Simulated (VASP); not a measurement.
Input of a VASP 6.6.1 run:

Contents of INCAR:

```
SYSTEM = MgPt3
PREC     = Accurate       ! precision mode
ENCUT    = 520            ! plane-wave cutoff, eV
EDIFF    = 1E-7           ! SCF threshold, eV
ISMEAR   = -1             ! smearing method
SIGMA    = 0.05           ! smearing width, eV
LREAL    = .FALSE.        ! projectors in reciprocal space
LASPH    = .TRUE.         ! aspherical terms in the spheres
NELM     = 100            ! most SCF steps
ALGO     = Normal         ! electronic algorithm
ISIF     = 2              ! what is computed and relaxed
LWAVE    = .FALSE.        ! write WAVECAR
LCHARG   = .FALSE.        ! write CHGCAR
LDIPOL   = .TRUE.       
IDIPOL   = 3            
DIPOL    = 0.5 0.5 0.500
GGA      = PE             ! functional
NBANDS   = 60             ! bands
```

File KPOINTS:

```
regular mesh
0
G
  7 7 1
  0 0 0
```

POSCAR

```
MgPt3
1.0
    3.8800000000      0.0000000000      0.0000000000
    0.0000000000      3.8800000000      0.0000000000
    0.0000000000      0.0000000000     24.3000000000
Pt Mg
9 3
Direct
    0.0000000000      0.5000000000      0.3086419753
    0.5000000000      0.0000000000      0.3086419753
    0.5000000000      0.5000000000      0.3851851852
    0.0000000000      0.5000000000      0.4617283951
    0.5000000000      0.0000000000      0.4617283951
    0.5000000000      0.5000000000      0.5382716049
    0.0000000000      0.5000000000      0.6148148148
    0.5000000000      0.0000000000      0.6148148148
    0.5000000000      0.5000000000      0.6913580247
    0.0000000000      0.0000000000      0.3851851852
    0.0000000000      0.0000000000      0.5382716049
    0.0000000000      0.0000000000      0.6913580247
```

Potentials or basis: VASP PAW PBE potentials, release 64 (Pt, Mg).

Command:

```console
$ cat potpaw_PBE.64/Pt/POTCAR potpaw_PBE.64/Mg/POTCAR > POTCAR
$ mpirun -np 1 vasp_std > vasp.out
```

(1) Estimate the band gap on the k mesh.

(2) Estimate the largest force.

Results:

(1) none (metal or under the smearing width).

(2) 1.196 eV/Å.

Cost: the PBE single point behind this (12 atoms in its input) took 7.6 min of wall time on one MPI rank of Intel Xeon 6975P-C (Granite Rapids). The host was shared, so the time is rough.
